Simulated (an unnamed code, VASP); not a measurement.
## KRuN in VASP and in the unnamed code

INCAR

```
SYSTEM = KRuN
PREC     = Accurate       ! precision mode
ENCUT    = 520            ! plane-wave cutoff, eV
EDIFF    = 1E-7           ! SCF threshold, eV
ISMEAR   = -1             ! smearing method
SIGMA    = 0.05           ! smearing width, eV
LREAL    = .False.        ! projectors in reciprocal space
LASPH    = .True.         ! aspherical terms in the spheres
NELM     = 80             ! most SCF steps
ALGO     = Normal         ! electronic algorithm
ISIF     = 2              ! what is computed and relaxed
LWAVE    = .False.        ! write WAVECAR
LCHARG   = .False.        ! write CHGCAR
GGA      = PE             ! functional
NBANDS   = 21             ! bands
```

File KPOINTS:

```
regular mesh
0
Gamma
  9 9 5
  0 0 0
```

Contents of POSCAR:

```
KRuN
1.0
    2.8784896765     -1.6671863240      0.0000000000
    2.8784896765      1.6671863240      0.0000000000
   -1.9164138007      0.0000000000      5.6766221595
Ru K N
1 1 1
Direct
    0.4229420000      0.4229420000      0.5454880000
    0.9277120000      0.9277120000      0.0591830000
    0.7313450000      0.7313450000      0.4683280000
```

input.yaml

```yaml
crystal:
  lattice:
    - [2.8784896765, -1.667186324, 0.0]
    - [2.8784896765, 1.667186324, 0.0]
    - [-1.9164138007, 0.0, 5.6766221595]
  atoms:
    - { symbol: Ru, position: [0.422942, 0.422942, 0.545488] }
    - { symbol: K, position: [0.927712, 0.927712, 0.059183] }
    - { symbol: "N", position: [0.731345, 0.731345, 0.468328] }
hamiltonian:
  xc: pbe
  pseudopotentials: { kind: paw }
kpoints:
  mp_grid: { grid: [9, 9, 5] }
scf:
  occupations: { method: fermi_dirac, width: 0.05 }
output:
  forces: true
  stress: true
  eigenvalues: true
```

Change from the starting cell: volume scaled by 1.04.

Alike in both runs: task single point; functional PBE; k mesh 9 × 9 × 5; occupations fermi-dirac, width 0.05 eV; no spin polarisation.

|  | VASP | unnamed code |
| --- | --- | --- |
| version | VASP 6.6.1 | unnamed code |
| potentials or method | VASP PAW PBE potentials, release 64 (Ru_pv, K_sv, N) | unnamed-code PAW |
| plane-wave cutoff (eV) | 520 | 420 |
| valence electrons in the cell | 28 | 30 |

|  | VASP | unnamed code | unnamed code less VASP |
| --- | --- | --- | --- |
| gap on the k mesh at the Fermi level (eV) | 0.54 | 0.54 | 0.000 |
| least direct gap on the mesh (eV) | 1.16 | 1.16 | -0.001 |
| pressure (GPa) | -4.8 | -4.9 | -0.11 |
| largest component of the traceless stress (GPa) | 2.52 | 2.58 | +0.058 |
| rms of the force components (eV/Å) | 0.195 | 0.198 | +0.0033 |

Atom by atom the forces differ by 0.004 eV/Å (rms over components). The functional is the same, so the differences come from potentials, cutoffs and numerics. The two sets of potentials don't hold the same shells in valence.

Caveats: an odd mesh through Γ misses points on the zone boundary, where band edges often lie (VASP); odd divisions of the mesh miss points on the zone boundary, where band edges often lie, so the gap on the mesh can be too wide (unnamed code).

Time and hardware:

|  | VASP | unnamed code |
| --- | --- | --- |
| wall time | not given | 4.8 s |
| run on | 1 core | 2 threads |
| processor | AMD EPYC 7R43 (Zen 3) | Arm Neoverse V1 |
| launch command | `mpirun -np 1 vasp_std > vasp.out` | `dft run input.yaml --threads 2 --pin off --max-ram 5120MiB --backend cpu --events-out ev --progress --plain --runs-dir out` |

Each time is that of a single run on a shared host, so it is rough. A time includes anything else that the run computed. The unnamed code was a development build.
